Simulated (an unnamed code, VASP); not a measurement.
## CdCl2 in two plane-wave programs

Wanted: the spread between two codes on one cell, functional and k mesh. Of the first pair: The structure shown is the start of the unnamed-code relaxation below; VASP solves that cell, so the two are compared at the walk's first step.

Calculated with the unnamed code; plane waves, with VASP 6.6.1 beside it; PBEsol with D3(BJ).

### 1. Set-up

The cell holds 6 atoms: 4 Cl and 2 Cd. Its edges and angles: a = 3.850 Å, b = 3.850 Å, c = 23.730 Å, α = 90.0°, β = 90.0°, γ = 120.0°. It derives from CdCl2. As first built, before any earlier steps moved the atoms or strained the cell (in the runner's words): kind sheets cut from a layered crystal; sheets 2. Vacuum lies along c.

### 2. The unnamed code: relaxation, PBEsol with D3(BJ)

The unnamed code runs on its default PAW (the set named soft_2) files.

The two programs are compared at the cell with which this relaxation starts, whose forces are those of its first step.

Contents of input.yaml:

```yaml
crystal:
  lattice:
    - [3.85, 0.0, 0.0]
    - [-1.925, 3.334197805, 0.0]
    - [0.0, 0.0, 23.73]
  atoms:
    - { symbol: Cl, position: [0.0, 0.0, 0.683944374] }
    - { symbol: Cd, position: [0.333333333, 0.666666667, 0.622629583] }
    - { symbol: Cl, position: [0.666666667, 0.333333333, 0.561314791] }
    - { symbol: Cl, position: [0.333333333, 0.666666667, 0.438685209] }
    - { symbol: Cd, position: [0.666666667, 0.333333333, 0.377370417] }
    - { symbol: Cl, position: [0.0, 0.0, 0.316055626] }
kpoints:
  mp_grid: { grid: [6, 6, 1] }
scf:
  occupations: { method: fermi_dirac, width: 0.02 }
  n_extra_bands: 8
hamiltonian:
  xc: pbesol
  pseudopotentials: { kind: paw }
  dispersion: d3bj
output:
  forces: true
  write_potential: true
  volumetric_format: []
relax:
  f_tol: 0.03
  max_steps: 45
  cell: { fix: [c, alpha, beta] }
```

Launch:

```
dft run input.yaml --threads 4 --pin off --max-ram 12288MiB --backend cpu --events-out ev --progress --plain --runs-dir out
```

Numbers of over 12 decimals in the logs are rounded to 6 here.

Log:

```text
scf.n_extra_bands = 8 over 34 filled bands (N_el = 68.0): the run solves 42 bands
Engine: dft, x86_64-unknown-linux-gnu
Pseudopotentials: kind: paw
Pseudopotential: Cl, paw, valence charge 7, recommended cutoff 420 eV (normal), Cl.paw
Pseudopotential: Cd, paw, valence charge 20, recommended cutoff 420 eV (normal), Cd.paw
Functional definition: PBEsol
  exchange = pbesol_x
  correlation = pbesol_c
Crystal: 6 atoms, lattice volume = 304.614 Å³
Basis set: ecut = 420 eV, 5971 PW (Γ), exchange–correlation on 54×54×320 points (8 copies of the dense FFT grid, shifted against one another)
Bands: 42, of which v1, the nominal top of the filled ones, is band 34 counted from 1 (33 counted from 0)
Symmetry: 12 space group operations
Space group: P-3m1 (ITA 164), of the structure as read, at distance tolerance 6.7e-5 Å
k-points: 7 of 36
Non-local potential: Cl, projectors of the file, l = 0: 2, l = 1: 2, l = 2: 2
Non-local potential: Cd, projectors of the file, l = 0: 3, l = 1: 2, l = 2: 2, l = 3: 1
PAW form: soft (Blöchl's): semilocal exchange-correlation on the pseudo side does not see the compensation charge
PAW frozen core: Cl, regenerated for the run's functional, and the local potential with it (the file was generated under x = pbe(κ = 0.804, μ = 0.219515), c = pbe(β = 0.066725))
PAW frozen core: Cd, regenerated for the run's functional, and the local potential with it (the file was generated under x = pbe(κ = 0.804, μ = 0.219515), c = pbe(β = 0.066725))
PAW one-centre angular grid: Cl, 110 points (default); XC on 64 Gauss nodes
PAW one-centre angular grid: Cd, 590 points (default); XC on 64 Gauss nodes
Initial density: superposition of atomic densities (neutral atoms: chi_scale 0, normalization atom), corrected by the library's trained network
Initial wavefunctions: pseudopotential atomic-orbital guess
Functional: x = pbesol(κ = 0.804, μ = 0.123457), c = pbesol(β = 0.046)
SCF iter   1: F=—  HF=-20618.823582 eV  |F-HF|=—  |Δ(HF+E_count)|=         —  Δρ=3.62e-3  dr2=5.49e-2  ethr=1.77e-3  ⟨swp⟩=13.0  Hψ=1604  notcnv=0  defer=1
preconditioner: auto → Resta (q_TF=auto, 2.125 Å⁻¹)  ε∞=2.5  [insulator: Δε(μ)=3.560 eV  Ē_g=12.378 eV  σ=0.020 eV  W_gap=1.00  n_scr=58 (ndim 8)  ℏωp=15.3 eV  f_vac=0.527  D(μ)=0.00/eV (n_scr^D=0)  ε∞_Penn≈2.5  vacuum switching on, ρ_ref=1.1e-2 e/Å³]
SCF iter   2: F=—  HF=-20618.807263 eV  |F-HF|=—  |Δ(HF+E_count)|=   1.63e-2  Δρ=1.13e-3  dr2=4.30e-3  ethr=8.07e-5  ⟨swp⟩=2.7  Hψ=547  notcnv=0  defer=24
SCF iter   3: F=—  HF=-20618.806500 eV  |F-HF|=—  |Δ(HF+E_count)|=   7.63e-4  Δρ=3.43e-4  dr2=2.65e-4  ethr=6.32e-6  ⟨swp⟩=2.1  Hψ=385  notcnv=0  defer=24
SCF iter   4: F=—  HF=-20618.806567 eV  |F-HF|=—  |Δ(HF+E_count)|=   6.77e-5  Δρ=8.58e-5  dr2=5.99e-5  ethr=3.89e-7  ⟨swp⟩=2.0  Hψ=355  notcnv=0  defer=24
SCF iter   5: F=—  HF=-20618.806614 eV  |F-HF|=—  |Δ(HF+E_count)|=   4.71e-5  Δρ=2.51e-5  dr2=2.94e-6  ethr=8.82e-8  ⟨swp⟩=2.0  Hψ=344  notcnv=0  defer=24
SCF iter   6: F=—  HF=-20618.806617 eV  |F-HF|=—  |Δ(HF+E_count)|=   2.13e-6  Δρ=8.10e-6  dr2=1.91e-7  ethr=4.32e-9  ⟨swp⟩=2.0  Hψ=441  notcnv=0  defer=24
SCF iter   7: F=-20618.806617 eV  HF=-20618.806617 eV  |F-HF|=2.00e-9  |Δ(HF+E_count)|=   2.64e-7  Δρ=1.97e-6  dr2=9.26e-9  ethr=1.47e-10  ⟨swp⟩=9.1  Hψ=1916  notcnv=0
SCF 1 converged in 7 iterations: F = -20618.806617 eV  dr2 = 9.26e-9
  greatest PAW one-centre occupation: 1.000 electrons in one spin orbital (limit 2), on the Cd atom at site 4 (counted from 0), in its partial waves of l = 0
relax step   1: F+E_penalty+E_count = -20618.80661689 eV  Δ(F+E_penalty+E_count) = +0.000e0 eV  max|allowed force component| = 2.996e-1 eV/Å  Δτ_max = 0.0000 Å  P = -1.199 GPa  Ω = 304.614 Å³  fix = [c, alpha, beta]  reactions: c -1.020 GPa  (7 SCF iters, dr2 threshold 1.00e-7 eV, accepted)
[...]
relax step   4: F+E_penalty+E_count = -20618.86576457 eV  Δ(F+E_penalty+E_count) = -4.755e-4 eV  max|allowed force component| = 1.795e-2 eV/Å  Δτ_max = 0.0094 Å  P = -0.044 GPa  Ω = 294.390 Å³  energy of the carried Pulay correction = +5.213e-4 eV  fix = [c, alpha, beta]  reactions: c -0.007 GPa  (5 SCF iters, dr2 threshold 6.25e-8 eV, accepted)
[...]
relax step   5: F+E_penalty+E_count = -20618.86613622 eV  Δ(F+E_penalty+E_count) = -3.716e-4 eV  max|allowed force component| = 1.507e-3 eV/Å  Δτ_max = 0.0175 Å  P = +0.007 GPa  Ω = 293.378 Å³  energy of the carried Pulay correction = +5.739e-4 eV  fix = [c, alpha, beta]  reactions: c +0.002 GPa  (6 SCF iters, dr2 threshold 9.80e-9 eV, accepted)
[...]
relax step   6: F+E_penalty+E_count = -20618.86549989 eV  Δ(F+E_penalty+E_count) = +6.363e-4 eV  max|allowed force component| = 1.610e-3 eV/Å  Δτ_max = 0.0000 Å  P = +0.008 GPa  Ω = 293.378 Å³  fix = [c, alpha, beta]  reactions: c +0.002 GPa  stress off target by 1.06e-2 GPa on what of the cell is left free  SCF on the basis re-selected at this cell (its energy is not comparable with the rows above)  (5 SCF iters)
basis re-selected at this cell: Δ(F+E_penalty+E_count) = +6.363e-4 eV, ΔP = +0.001 GPa vs the last step (what re-selecting the basis moved, of the pressure what is left beyond the Pulay correction that the steps carried, after the strain that the cell walked since its last selection, with what the two solves' SCF thresholds leave and, on support functions, any second-order correction that the steps lacked; it is no m [...]
SCF converged after 5 iterations
Free energy (F): -20618.865500 eV
Harris-Foulkes:  -20618.865500 eV  (|F-HF|=5.82e-11)
Internal energy: -20618.865500 eV  (E = F + TS)
E sigma→0 (E₀):  -20618.865500 eV
Fermi energy:    -0.020931 eV
--- Per-component energies (eV) ---
  E_band       = -1529.464062
  E_kinetic    = 1652.679387
  E_local      = -51244.035461  (includes V_loc(G=0)·N_el)
  E_nonlocal   = 193.195766
  E_hartree    = 24933.653447
  E_xc         = -772.692773
  E_vxc        = -924.757782  (∫ρ·V_xc dr)
  E_paw        = -10598.325693  (= ΣΔE_a)
  E_vpaw       = -1073.852809  (= ΣTr[D̂ρ^β])
  E_aug_tail   = 0.000399  (compensation charges beyond the density's cutoff)
  E_ewald      = 15216.683810
  E_disp       = -1.022030  (pairwise vdW)
  E_core_change = 0.997648  (= ΣΔE_core)
  E_smearing   = -0.000000  (= −TS)
  E_closure    = -0.000000  (closes the sum)
  Σ components = -20618.865500   (vs F -20618.865500, Δ=0.00e0)
--- Forces (eV/Å), atoms counted from 1 ---
  atom   1  Cl     0.00000000    -0.00000000     0.00160970
  atom   2  Cd     0.00000000    -0.00000000     0.00004867
  atom   3  Cl    -0.00000000     0.00000000     0.00006876
  atom   4  Cl    -0.00000000    -0.00000000    -0.00006876
  atom   5  Cd     0.00000000     0.00000000    -0.00004867
  atom   6  Cl    -0.00000000     0.00000000    -0.00160970
  max |Σ_I F_I| component: 6.48e-17 eV/Å
--- Stress (GPa, compression-positive) ---
        0.010644       0.000000       0.000000
       -0.000000       0.010644       0.000000
        0.000000       0.000000       0.002465
  P = ⅓ Tr σ = 0.0079 GPa (0.079 kbar)
--- Band table (eV; the first three rows and the last of 7) ---
  k-point 0: bands = [... 30 lower, -2.0017, -2.0017, -1.9309, -1.9309, 1.8561, 2.4783, 4.1539, 4.2162, ... 4 higher]
  k-point 1: bands = [... 30 lower, -2.5163, -2.1694, -2.0604, -1.9594, 2.6156, 2.9470, 4.9386, 5.0882, ... 4 higher]
  k-point 2: bands = [... 30 lower, -2.5211, -2.1216, -2.0576, -1.9761, 3.0037, 3.1952, 4.8538, 5.3404, ... 4 higher]
  k-point 6: bands = [... 30 lower, -2.4281, -2.3251, -2.3251, -2.2193, 3.5056, 3.5056, 6.1605, 6.4083, ... 4 higher]
--- Relaxed structure (5 steps of the walk, 5 accepted, 1 SCFs on fresh bases) ---
  F+E_penalty+E_count = -20618.86549989 eV   max|allowed force component| = 1.610e-3 eV/Å   (the final SCF, on the basis selected at the relaxed cell)
  cell:  # Å, volume = 293.3777 Å³
    - [3.778325, 0, 0]
    - [-1.889163, 3.272126, 0]
    - [0, 0, 23.73]
  atoms:
    - { symbol: Cl, position: [0, 0, 0.680690] }
    - { symbol: Cd, position: [0.333333, 0.666667, 0.619795] }
    - { symbol: Cl, position: [0.666667, 0.333333, 0.559384] }
    - { symbol: Cl, position: [0.333333, 0.666667, 0.440616] }
    - { symbol: Cd, position: [0.666667, 0.333333, 0.380205] }
    - { symbol: Cl, position: [0, 0, 0.319310] }
```

The job ended after 6.4 s (4 threads of Intel Xeon Platinum 8488C (Sapphire Rapids), shared host; peak memory 0.74 GiB).

Reading the cycles: dr2 is the Hartree energy of the density residual (eV), the measure of convergence; HF is the Harris–Foulkes estimate of the energy, which meets the free energy F at convergence.

### 3. VASP: single point, PBEsol with D3(BJ), start cell, pair 1

The same cell, functional, mesh and smearing now go to VASP, with its own data sets.

Lines of VASP's logs that name or quote its potential files are left out.

Contents of INCAR:

```
SYSTEM = CdCl2
PREC = Accurate
ENCUT = 400
EDIFF = 1E-06
NELM = 120
ISMEAR = -1
SIGMA = 0.02
LREAL = .FALSE.
ALGO = Normal
GGA = PS
IVDW = 12
NBANDS = 32
LORBIT = 11
LWAVE = .FALSE.
LCHARG = .FALSE.
ISIF = 2
LASPH = .TRUE.
GGA_COMPAT = .FALSE.
EFERMI = MIDGAP
KPAR = 2
```

Contents of POSCAR:

```
CdCl2
1.0
    3.8500000000      0.0000000000      0.0000000000
   -1.9250000000      3.3341980000      0.0000000000
    0.0000000000      0.0000000000     23.7300000000
Cl Cd
4 2
Direct
    0.0000000000      0.0000000000      0.6839443742
    0.6666666167      0.3333332334      0.5613147914
    0.3333333833      0.6666667666      0.4386852086
    0.0000000000      0.0000000000      0.3160556258
    0.3333333833      0.6666667666      0.6226295828
    0.6666666167      0.3333332334      0.3773704172
```

Contents of KPOINTS:

```
Automatic mesh
0
Gamma
6 6 1
0 0 0
```

Potentials, in the order of the species: Cl and Cd (PBE family, release 64).

Launch:

```
mpirun -np 2 vasp_std
```

Log:

```text
[banner, memory and clock lines left out]
running    2 mpi-ranks, on    1 nodes
 distrk:  each k-point on    1 cores,    2 groups
 distr:  one band on    1 cores,    1 groups

 POSCAR found type information on POSCAR ClCd
 POSCAR found :  2 types and       6 ions
|                                                                             |
|               ----> ADVICE to this user running VASP <----                  |
|                                                                             |
|     You enforced a specific xc type in the INCAR file but a different       |
|     [... a line on the potential file left out ...]
|     I HOPE YOU KNOW WHAT YOU ARE DOING!                                     |
|                                                                             |

 LDA part: xc-table for (Slater+PW92), standard interpolation
 POSCAR, INCAR and KPOINTS ok, starting setup
 FFT: planning ... GRIDC
 FFT: planning ... GRID_SOFT
 FFT: planning ... GRID
 WAVECAR not read
 entering main loop
       N       E                     dE             d eps       ncg     rms          rms(c)
DAV:   1     0.396516773983E+03    0.39652E+03   -0.19484E+04   448   0.109E+03
DAV:   2     0.245391731550E+02   -0.37198E+03   -0.36213E+03   616   0.284E+02
DAV:   3    -0.170659607657E+02   -0.41605E+02   -0.41365E+02   488   0.951E+01
DAV:   4    -0.179426389293E+02   -0.87668E+00   -0.87500E+00   552   0.152E+01
DAV:   5    -0.179632462580E+02   -0.20607E-01   -0.20603E-01   544   0.234E+00    0.110E+01
DAV:   6    -0.168837436320E+02    0.10795E+01   -0.21970E+00   616   0.164E+01    0.922E+00
DAV:   7    -0.168188987293E+02    0.64845E-01   -0.86264E-01   544   0.578E+00    0.346E+00
DAV:   8    -0.168089438006E+02    0.99549E-02   -0.21943E-01   536   0.444E+00    0.765E-01
DAV:   9    -0.168066695211E+02    0.22743E-02   -0.10568E-02   544   0.117E+00    0.297E-01
DAV:  10    -0.168068992605E+02   -0.22974E-03   -0.30055E-03   536   0.423E-01    0.140E-01
DAV:  11    -0.168072266932E+02   -0.32743E-03   -0.50128E-04   544   0.200E-01    0.630E-02
DAV:  12    -0.168074333373E+02   -0.20664E-03   -0.10603E-04   536   0.768E-02    0.202E-02
DAV:  13    -0.168075228433E+02   -0.89506E-04   -0.19124E-05   544   0.340E-02    0.563E-03
DAV:  14    -0.168077000591E+02   -0.17722E-03   -0.62420E-05   528   0.397E-02    0.743E-03
DAV:  15    -0.168077271981E+02   -0.27139E-04   -0.10834E-05   536   0.250E-02    0.423E-03
DAV:  16    -0.168077325718E+02   -0.53737E-05   -0.12638E-06   400   0.625E-03    0.220E-03
DAV:  17    -0.168077377335E+02   -0.51617E-05   -0.15268E-06   432   0.412E-03    0.116E-03
DAV:  18    -0.168077379225E+02   -0.18901E-06   -0.24541E-07   368   0.204E-03
   1 F= -.17776882E+02 E0= -.17776882E+02  d E =0.000000E+00
```

Parts of OUTCAR (step 3):

```text
ion  position               nearest neighbor table
   1  0.000  0.000  0.684-   5 2.66   5 2.66   5 2.66
   2  0.667  0.333  0.561-   5 2.66   5 2.66   5 2.66
   3  0.333  0.667  0.439-   6 2.66   6 2.66   6 2.66
   4  0.000  0.000  0.316-   6 2.66   6 2.66   6 2.66
   5  0.333  0.667  0.623-   2 2.66   1 2.66   1 2.66   2 2.66   2 2.66   1 2.66
   6  0.667  0.333  0.377-   3 2.66   4 2.66   4 2.66   3 2.66   3 2.66   4 2.66

  LATTYP: Found a hexagonal cell.
 ALAT       =     3.8500000000
 C/A-ratio  =     6.1636363636

 Subroutine GETGRP returns: Found 12 space group operations
 (whereof 12 operations were pure point group operations)

The static configuration has the point symmetry D_3d.

 Found      7 irreducible k-points:

   k-points           NKPTS =      7   k-points in BZ     NKDIM =      7   number of bands    NBANDS=     32

   dimension x,y,z NGX =    28 NGY =   28 NGZ =  160
   dimension x,y,z NGXF=    56 NGYF=   56 NGZF=  320

   ENCUT  =  400.0 eV  29.40 Ry    5.42 a.u.   6.28  6.28 38.70*2*pi/ulx,y,z

   NELECT =      52.0000    total number of electrons

 k-points in reciprocal lattice and weights: Automatic mesh
   0.00000000  0.00000000  0.00000000       0.028
   0.16666667  0.00000000  0.00000000       0.167
   0.33333333  0.00000000  0.00000000       0.167
   0.50000000  0.00000000  0.00000000       0.083
   0.16666667  0.16666667  0.00000000       0.167
   0.33333333  0.16666667  0.00000000       0.333
   0.33333333  0.33333333  0.00000000       0.056

 average (electrostatic) potential at core
       1 -97.9044       2 -97.9150       3 -97.9150       4 -97.9044       5 -43.4145
       6 -43.4145

 E-fermi :  -2.4664

 k-point     1 :       0.0000    0.0000    0.0000
  band No.  band energies     occupation
    ...
     22      -4.6517      2.00000
     23      -4.3387      2.00000
     24      -4.3387      2.00000
     25      -4.2749      2.00000
     26      -4.2749      2.00000
     27      -0.6578      0.00000
     28      -0.0905      0.00000
     29       1.8469      0.00000
     30       1.8481      0.00000
     31       3.4326      0.00000
    ...

 k-point     2 :       0.1667    0.0000    0.0000
  band No.  band energies     occupation
    ...
     22      -4.9213      2.00000
     23      -4.7892      2.00000
     24      -4.4572      2.00000
     25      -4.3797      2.00000
     26      -4.2903      2.00000
     27       0.0490      0.00000
     28       0.3529      0.00000
     29       2.5775      0.00000
     30       2.6889      0.00000
     31       3.5927      0.00000
    ...

 k-point     3 :       0.3333    0.0000    0.0000
  band No.  band energies     occupation
    ...
     22      -5.2697      2.00000
     23      -4.7669      2.00000
     24      -4.4300      2.00000
     25      -4.3627      2.00000
     26      -4.3039      2.00000
     27       0.4923      0.00000
     28       0.6391      0.00000
     29       2.5289      0.00000
     30       2.9870      0.00000
     31       4.5198      0.00000
    ...

 Edisp (eV)   -0.96914

  Total      -2.45119    -2.45119    -1.98474    -0.00000    -0.00000     0.00000
  in kB     -12.89254   -12.89254   -10.43915    -0.00000    -0.00000     0.00000
  external pressure =      -12.07 kB  Pullay stress =        0.00 kB

  energy-cutoff  :      400.00
  volume of cell :      304.61
      direct lattice vectors                 reciprocal lattice vectors
     3.850000000  0.000000000  0.000000000     0.259740260  0.149961100  0.000000000
    -1.925000000  3.334198000  0.000000000     0.000000000  0.299922200  0.000000000
     0.000000000  0.000000000 23.730000000     0.000000000  0.000000000  0.042140750

 POSITION                                       TOTAL-FORCE (eV/Angst)
 -----------------------------------------------------------------------------------
      0.00000      0.00000     16.23000         0.000000      0.000000     -0.242789
      1.92500      1.11140     13.32000         0.000000     -0.000000      0.256041
      0.00000      2.22280     10.41000        -0.000000      0.000000     -0.256041
      0.00000      0.00000      7.50000        -0.000000      0.000000      0.242789
      0.00000      2.22280     14.77500        -0.000000      0.000000     -0.050729
      1.92500      1.11140      8.95500         0.000000     -0.000000      0.050729
 -----------------------------------------------------------------------------------
    total drift:                                0.000000      0.000000      0.000000

  FREE ENERGIE OF THE ION-ELECTRON SYSTEM (eV)
  ---------------------------------------------------
  free  energy   TOTEN  =       -17.7768816192 eV

  energy  without entropy=      -17.7768816192  energy(sigma->0) =      -17.77688162

 total charge
# of ion       s       p       d       tot
------------------------------------------
    1        1.593   3.471   0.000   5.064
    2        1.594   3.469   0.000   5.064
    3        1.594   3.469   0.000   5.064
    4        1.593   3.471   0.000   5.064
    5        0.333   0.238   9.610  10.181
    6        0.333   0.238   9.610  10.181
--------------------------------------------------
tot          7.041  14.357  19.221  40.618

[... 3 further parts left out ...]
```

(Part 1 of 2 ends here.)

[Lines on the potential files, build, host, timing and source positions are cut from VASP's logs without a mark.]

[Logs are printed without paths, hosts, clocks, repeated set-up lines and the standing remarks that a program may print on its own settings, such as how far it seeks lower states.]

[Hosts, paths, dates, database ids (printed as entryN), source tags and the programs' standing remarks are cut or masked in the printed files.]

[VASP runs that did not converge can be left out without a line of their own.]
